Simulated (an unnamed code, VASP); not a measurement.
## Cross-check of TaC between VASP and the unnamed code

Wanted: the spread between two codes on one cell, functional and k mesh. The cell is taken from a series of runs on this material, whose earlier steps may have relaxed, scaled, displaced or heated it; both programs get it as it stands.

Method: plane waves, with VASP 6.6.1 beside it; LDA, in the unnamed code.

## (1) The structure

It takes space group Immm (No. 71, orthorhombic). The conventional cell has a = 3.074 Å, b = 3.246 Å, c = 4.397 Å, α = 90.00°, β = 90.00°, γ = 90.00°. C has 6 Ta at 2.20 to 2.24 Å nearest. Nearest to Ta lie 6 C at 2.20 to 2.24 Å. Farther neighbours are not listed.

Coordinates:

```cif
data_structure
_symmetry_space_group_name_H-M 'P 1'
_symmetry_Int_Tables_number 1
_cell_length_a 3.1353
_cell_length_b 3.1353
_cell_length_c 3.2458
_cell_angle_alpha 58.827
_cell_angle_beta 58.827
_cell_angle_gamma 58.703
_cell_volume 21.94
loop_
_atom_site_label
_atom_site_type_symbol
_atom_site_fract_x
_atom_site_fract_y
_atom_site_fract_z
_atom_site_occupancy
C1 C 0.50000 0.50000 0.50000 1
Ta2 Ta 0.00000 0.00000 0.00000 1
```

## (2) VASP: zone-centre phonons, LDA

Second derivatives magnify differences that forces hide, and they need a tight electronic threshold.

Lines of VASP's logs that name or quote its potential files are left out.

INCAR reads:

```
SYSTEM = TaC
PREC = Accurate
ENCUT = 600
EDIFF = 1E-08
NELM = 120
ISMEAR = 1
SIGMA = 0.2
LREAL = .FALSE.
ALGO = Normal
GGA = CA
NBANDS = 13
LASPH = .TRUE.
LORBIT = 11
LWAVE = .FALSE.
LCHARG = .FALSE.
ISIF = 2
IBRION = 8
GGA_COMPAT = .FALSE.
KPAR = 2
```

POSCAR reads:

```
TaC
1.0
    0.0608870132      2.2342727435      2.1987160572
    2.2342727435      0.0608870132      2.1987160572
    2.2951597567      2.2951597567      0.0000000000
C Ta
1 1
Direct
    0.5000000000      0.5000000000      0.5000000000
    0.0000000000      0.0000000000      0.0000000000
```

KPOINTS reads:

```
Automatic mesh
0
Gamma
16 16 16
0 0 0
```

PAW data sets: C and Ta_pv (LDA family, release 64).

On the command line:

```
$ mpirun -np 2 vasp_std
```

Numbers of over 12 decimals in the logs are rounded to 6 here.

The log of the run:

```text
[banner, memory and clock lines left out]
running    2 mpi-ranks, on    1 nodes
 distrk:  each k-point on    1 cores,    2 groups
 distr:  one band on    1 cores,    1 groups

 POSCAR found type information on POSCAR C Ta
 POSCAR found :  2 types and       2 ions
 LDA part: xc-table for (Slater(with rela. corr.)+CA(PZ))
 , standard interpolation
 POSCAR, INCAR and KPOINTS ok, starting setup
 FFT: planning ... GRIDC
 FFT: planning ... GRID_SOFT
 FFT: planning ... GRID
 WAVECAR not read
 entering main loop
       N       E                     dE             d eps       ncg     rms          rms(c)
DAV:   1     0.863266107785E+02    0.86327E+02   -0.86486E+03 16162   0.126E+03
DAV:   2    -0.246605429734E+02   -0.11099E+03   -0.10598E+03 19284   0.317E+02
DAV:   3    -0.277154576017E+02   -0.30549E+01   -0.30168E+01 20100   0.468E+01
DAV:   4    -0.277403184037E+02   -0.24861E-01   -0.24809E-01 17704   0.447E+00
DAV:   5    -0.277405010486E+02   -0.18264E-03   -0.18262E-03 19941   0.349E-01    0.247E+01
DAV:   6    -0.243332158226E+02    0.34073E+01   -0.94431E+00 18870   0.271E+01    0.903E+00
DAV:   7    -0.242812084315E+02    0.52007E-01   -0.46970E-01 18631   0.534E+00    0.589E+00
DAV:   8    -0.242481470660E+02    0.33061E-01   -0.11461E-01 19246   0.244E+00    0.103E+00
DAV:   9    -0.242429560017E+02    0.51911E-02   -0.13880E-02 18916   0.728E-01    0.118E-01
DAV:  10    -0.242429177932E+02    0.38209E-04   -0.74680E-04 19819   0.328E-01    0.464E-02
DAV:  11    -0.242428603651E+02    0.57428E-04   -0.11891E-04 19445   0.937E-02    0.752E-03
DAV:  12    -0.242428612095E+02   -0.84439E-06   -0.93231E-06 18946   0.271E-02    0.417E-03
DAV:  13    -0.242428611723E+02    0.37189E-07   -0.36403E-08 20654   0.184E-03    0.291E-03
DAV:  14    -0.242428611324E+02    0.39916E-07   -0.10423E-07 19211   0.221E-03    0.302E-04
DAV:  15    -0.242428611318E+02    0.56434E-09   -0.34656E-09  9388   0.498E-04
   1 F= -.24242861E+02 E0= -.24243094E+02  d E =0.698528E-03
 Linear response reoptimize wavefunctions to high precision
DAV:   1    -0.242428611318E+02    0.25466E-10   -0.20158E-10 10573   0.130E-04
 Linear response DOF=           4
 Linear response progress:
  Degree of freedom:   1/  4
       N       E                     dE             d eps       ncg     rms          rms(c)
RMM:   1    -0.123624776703E+00   -0.12362E+00    0.27307E-02 63514   0.214E+00
RMM:   2    -0.118949830769E+00    0.46749E-02   -0.33539E-03 49499   0.401E-01    0.155E-01
RMM:   3    -0.119226505485E+00   -0.27667E-03   -0.88818E-04 43933   0.184E-01    0.720E-02
RMM:   4    -0.120073508913E+00   -0.84700E-03   -0.46939E-04 46356   0.128E-01    0.161E-02
RMM:   5    -0.120097118980E+00   -0.23610E-04   -0.18534E-05 51505   0.331E-02    0.328E-03
RMM:   6    -0.120105735596E+00   -0.86166E-05   -0.14432E-06 52012   0.759E-03    0.121E-03
RMM:   7    -0.120096740179E+00    0.89954E-05   -0.18335E-07 53836   0.235E-03    0.232E-04
RMM:   8    -0.120098895872E+00   -0.21557E-05   -0.55960E-08 54966   0.791E-04    0.115E-04
RMM:   9    -0.120097663530E+00    0.12323E-05    0.22182E-08 53138   0.306E-04    0.153E-05
RMM:  10    -0.120097642755E+00    0.20775E-07   -0.15189E-08 60044   0.987E-05    0.836E-06
RMM:  11    -0.120097723616E+00   -0.80861E-07   -0.72516E-09 56030   0.343E-05    0.155E-06
RMM:  12    -0.120097739964E+00   -0.16348E-07   -0.13934E-09 56734   0.130E-05    0.106E-06
RMM:  13    -0.120097730762E+00    0.92018E-08   -0.50768E-09 47060   0.618E-06    0.289E-07
 first order change of Fermi-energy   0.22317E-04
 force on displaced ion       1 direction 1 : -11.653   0.386   0.000
 Linear response progress:
  Degree of freedom:   2/  4
       N       E                     dE             d eps       ncg     rms          rms(c)
RMM:   1    -0.124980735519E+00   -0.12498E+00    0.26866E-02 35329   0.220E+00
RMM:   2    -0.119993574267E+00    0.49872E-02   -0.36390E-03 27895   0.415E-01    0.161E-01
RMM:   3    -0.120261333083E+00   -0.26776E-03   -0.97227E-04 24702   0.194E-01    0.747E-02
RMM:   4    -0.121133270685E+00   -0.87194E-03   -0.49221E-04 25976   0.132E-01    0.171E-02
RMM:   5    -0.121169207195E+00   -0.35937E-04   -0.20967E-05 28765   0.351E-02    0.350E-03
RMM:   6    -0.121180848688E+00   -0.11641E-04   -0.16645E-06 29189   0.816E-03    0.137E-03
RMM:   7    -0.121171678871E+00    0.91698E-05   -0.18302E-07 29597   0.247E-03    0.241E-04
RMM:   8    -0.121174136683E+00   -0.24578E-05   -0.21037E-08 30526   0.826E-04    0.121E-04
RMM:   9    -0.121172975796E+00    0.11609E-05    0.32349E-09 29562   0.296E-04    0.148E-05
RMM:  10    -0.121172889244E+00    0.86552E-07    0.40856E-09 33321   0.947E-05    0.767E-06
RMM:  11    -0.121172922709E+00   -0.33465E-07   -0.91720E-09 31661   0.291E-05    0.194E-06
RMM:  12    -0.121172949410E+00   -0.26702E-07    0.17080E-09 30544   0.117E-05    0.896E-07
RMM:  13    -0.121172947622E+00    0.17887E-08   -0.26514E-09 23883   0.500E-06    0.270E-07
 first order change of Fermi-energy  -0.50545E-05
 force on displaced ion       1 direction 3 :  -0.000  -0.000 -14.476
 Linear response progress:
  Degree of freedom:   3/  4
       N       E                     dE             d eps       ncg     rms          rms(c)
RMM:   1    -0.140718130890E+00   -0.14072E+00    0.10815E+01 29184   0.261E+01
RMM:   2    -0.169859224459E+00   -0.29141E-01   -0.29804E-02 45849   0.162E+00    0.116E-01
RMM:   3    -0.168895526406E+00    0.96370E-03   -0.14011E-03 53190   0.251E-01    0.561E-02
RMM:   4    -0.168208332399E+00    0.68719E-03   -0.22929E-04 57778   0.108E-01    0.209E-02
RMM:   5    -0.167994842824E+00    0.21349E-03   -0.24309E-05 58061   0.277E-02    0.375E-03
RMM:   6    -0.167992018859E+00    0.28240E-05   -0.40909E-06 57377   0.936E-03    0.105E-03
RMM:   7    -0.167989060884E+00    0.29580E-05   -0.30041E-06 59986   0.326E-03    0.410E-04
RMM:   8    -0.167990384346E+00   -0.13235E-05   -0.15606E-06 59672   0.142E-03    0.124E-04
RMM:   9    -0.167991529427E+00   -0.11451E-05   -0.85571E-07 58349   0.664E-04    0.492E-05
RMM:  10    -0.167992099475E+00   -0.57005E-06   -0.50327E-07 57207   0.364E-04    0.167E-05
RMM:  11    -0.167992289234E+00   -0.18976E-06   -0.24056E-07 59996   0.201E-04    0.488E-06
RMM:  12    -0.167992299822E+00   -0.10587E-07   -0.14423E-07 60913   0.110E-04    0.212E-06
RMM:  13    -0.167992270227E+00    0.29595E-07   -0.80382E-08 57417   0.659E-05    0.536E-06
RMM:  14    -0.167992305318E+00   -0.35092E-07   -0.48962E-08 52006   0.421E-05    0.377E-06
RMM:  15    -0.167992328558E+00   -0.23240E-07   -0.33709E-08 54463   0.274E-05    0.274E-06
RMM:  16    -0.167992332572E+00   -0.40140E-08   -0.20964E-08 41288   0.168E-05    0.280E-06
 first order change of Fermi-energy  -0.70813E-04
 force on displaced ion       2 direction 1 : -11.657   0.385   0.000
 Linear response progress:
  Degree of freedom:   4/  4
       N       E                     dE             d eps       ncg     rms          rms(c)
RMM:   1    -0.139164078681E+00   -0.13916E+00    0.10987E+01 16655   0.262E+01
RMM:   2    -0.168571705957E+00   -0.29408E-01   -0.29404E-02 25733   0.161E+00    0.127E-01
RMM:   3    -0.167525509507E+00    0.10462E-02   -0.14557E-03 29754   0.259E-01    0.618E-02
RMM:   4    -0.166798551089E+00    0.72696E-03   -0.25331E-04 31887   0.116E-01    0.218E-02
RMM:   5    -0.166596813162E+00    0.20174E-03   -0.27353E-05 32193   0.288E-02    0.462E-03
RMM:   6    -0.166582563636E+00    0.14250E-04   -0.45238E-06 31913   0.954E-03    0.111E-03
RMM:   7    -0.166577923916E+00    0.46397E-05   -0.17808E-06 33189   0.324E-03    0.401E-04
RMM:   8    -0.166579444666E+00   -0.15207E-05   -0.17346E-06 33276   0.143E-03    0.117E-04
RMM:   9    -0.166580522676E+00   -0.10780E-05   -0.75432E-07 32062   0.665E-04    0.542E-05
RMM:  10    -0.166581013926E+00   -0.49125E-06   -0.42146E-07 32410   0.363E-04    0.280E-05
RMM:  11    -0.166581370515E+00   -0.35659E-06   -0.25756E-07 31738   0.210E-04    0.613E-06
RMM:  12    -0.166581375008E+00   -0.44933E-08   -0.12271E-07 33146   0.113E-04    0.229E-06
RMM:  13    -0.166581385183E+00   -0.10174E-07   -0.88512E-08 33687   0.659E-05    0.254E-06
RMM:  14    -0.166581360982E+00    0.24200E-07   -0.40326E-08 28948   0.413E-05    0.478E-06
RMM:  15    -0.166581410474E+00   -0.49492E-07   -0.31510E-08 28779   0.287E-05    0.205E-06
RMM:  16    -0.166581425669E+00   -0.15195E-07   -0.16182E-08 29692   0.181E-05    0.138E-06
RMM:  17    -0.166581447209E+00   -0.21541E-07   -0.10221E-08 28922   0.128E-05    0.358E-07
RMM:  18    -0.166581460091E+00   -0.12881E-07   -0.59296E-09 28045   0.895E-06    0.755E-07
RMM:  19    -0.166581461944E+00   -0.18528E-08   -0.39528E-09 15608   0.605E-06    0.786E-07
 first order change of Fermi-energy   0.23615E-03
 force on displaced ion       2 direction 3 :  -0.000  -0.000 -14.480
 Linear response finished
```

Parts of OUTCAR (step 2):

```text
ion  position               nearest neighbor table
   1  0.500  0.500  0.500-   2 2.20   2 2.20   2 2.24   2 2.24   2 2.24   2 2.24
   2  0.000  0.000  0.000-   1 2.20   1 2.20   1 2.24   1 2.24   1 2.24   1 2.24

  LATTYP: Found a body centered orthorhombic cell.
 ALAT       =     3.0736315761
 B/A-ratio  =     1.0560296429
 C/A-ratio  =     1.4306959066

 Subroutine GETGRP returns: Found  8 space group operations
 (whereof  8 operations were pure point group operations)

The static configuration has the point symmetry D_2h.

 Found    621 irreducible k-points:

   k-points           NKPTS =    621   k-points in BZ     NKDIM =    621   number of bands    NBANDS=     13

   dimension x,y,z NGX =    28 NGY =   28 NGZ =   28
   dimension x,y,z NGXF=    56 NGYF=   56 NGZF=   56

   ENCUT  =  600.0 eV  44.10 Ry    6.64 a.u.   6.26  6.26  6.48*2*pi/ulx,y,z

   NELECT =      15.0000    total number of electrons

 k-points in reciprocal lattice and weights: Automatic mesh
   0.00000000  0.00000000  0.00000000       0.000
   0.06250000  0.00000000  0.00000000       0.001
   0.12500000  0.00000000  0.00000000       0.001
   0.18750000 -0.00000000  0.00000000       0.001
   0.25000000  0.00000000  0.00000000       0.001
   0.31250000 -0.00000000  0.00000000       0.001
   0.37500000 -0.00000000  0.00000000       0.001
   0.43750000  0.00000000  0.00000000       0.001
   0.50000000  0.00000000  0.00000000       0.000
[...]
0.25000000  0.25000000  0.50000000       0.000
  -0.25000000  0.25000000  0.50000000       0.000

 average (electrostatic) potential at core
       1 -50.8271       2 -35.5257

  Total       -1.1480039     -1.1480039      0.2293338     -1.3606539      0.0000000      0.0000000
  in kB      -83.8503837    -83.8503837     16.7505753    -99.3823759      0.0000000      0.0000000
  external PRESSURE =     -50.3167307 kB  Pullay stress =       0.0000000 kB

  energy-cutoff  :      600.00
  volume of cell :       21.94
      direct lattice vectors                 reciprocal lattice vectors
     0.060887013  2.234272744  2.198716057    -0.230055803  0.230055803  0.227405443
     2.234272744  0.060887013  2.198716057     0.230055803 -0.230055803  0.227405443
     2.295159757  2.295159757  0.000000000     0.217849759  0.217849759 -0.227405443

 POSITION                                       TOTAL-FORCE (eV/Angst)
 -----------------------------------------------------------------------------------
      2.29516      2.29516      2.19872        -0.000000     -0.000000      0.000000
      0.00000      0.00000      0.00000         0.000000      0.000000     -0.000000
 -----------------------------------------------------------------------------------
    total drift:                                0.000000      0.000000      0.000000

 Eigenvectors and eigenvalues of the dynamical matrix
 ----------------------------------------------------

   1 f  =   17.723158 THz   111.357883 2PiTHz  591.180900 cm-1    73.297057 meV
             X         Y         Z           dx          dy          dz
      2.295160  2.295160  2.198716    -0.000000   -0.000000   -0.968368
      0.000000  0.000000  0.000000     0.000000    0.000000    0.249526

   2 f  =   16.162953 THz   101.554826 2PiTHz  539.138066 cm-1    66.844571 meV
             X         Y         Z           dx          dy          dz
      2.295160  2.295160  2.198716     0.684741   -0.684741   -0.000000
      0.000000  0.000000  0.000000    -0.176436    0.176436    0.000000

   3 f  =   15.636012 THz    98.243963 2PiTHz  521.561233 cm-1    64.665322 meV
             X         Y         Z           dx          dy          dz
      2.295160  2.295160  2.198716    -0.684737   -0.684737    0.000000
      0.000000  0.000000  0.000000     0.176454    0.176454    0.000000

   4 f/i=    0.000441 THz     0.002770 2PiTHz    0.014704 cm-1     0.001823 meV
             X         Y         Z           dx          dy          dz
      2.295160  2.295160  2.198716    -0.176436    0.176436   -0.000000
      0.000000  0.000000  0.000000    -0.684741    0.684741    0.000000

   5 f/i=    0.000614 THz     0.003861 2PiTHz    0.020497 cm-1     0.002541 meV
             X         Y         Z           dx          dy          dz
      2.295160  2.295160  2.198716    -0.000000   -0.000000   -0.249526
      0.000000  0.000000  0.000000     0.000000    0.000000   -0.968368

   6 f/i=    0.000822 THz     0.005168 2PiTHz    0.027434 cm-1     0.003401 meV
             X         Y         Z           dx          dy          dz
      2.295160  2.295160  2.198716    -0.176454   -0.176454   -0.000000
      0.000000  0.000000  0.000000    -0.684736   -0.684737    0.000000

 ELASTIC MODULI CONTR FROM IONIC RELAXATION (kBar)
 Direction    XX          YY          ZZ          XY          YZ          ZX
 --------------------------------------------------------------------------------
 XX           0.0000      0.0000      0.0000      0.0000      0.0000      0.0000
 YY           0.0000      0.0000      0.0000      0.0000      0.0000      0.0000
 ZZ           0.0000      0.0000      0.0000      0.0000      0.0000      0.0000
 XY           0.0000      0.0000      0.0000      0.0000      0.0000      0.0000
 YZ           0.0000      0.0000      0.0000      0.0000      0.0000      0.0000
 ZX           0.0000      0.0000      0.0000      0.0000      0.0000      0.0000
 --------------------------------------------------------------------------------
```

[end of part 1 of 2]

[Lines on the potential files, build, host, timing and source positions are cut from VASP's logs without a mark.]

[Logs are printed without paths, hosts, clocks, repeated set-up lines and the standing remarks that a program may print on its own settings, such as how far it seeks lower states.]

[Hosts, paths, dates, database ids (printed as entryN), source tags and the programs' standing remarks are cut or masked in the printed files.]

[VASP runs that did not converge can be left out without a line of their own.]
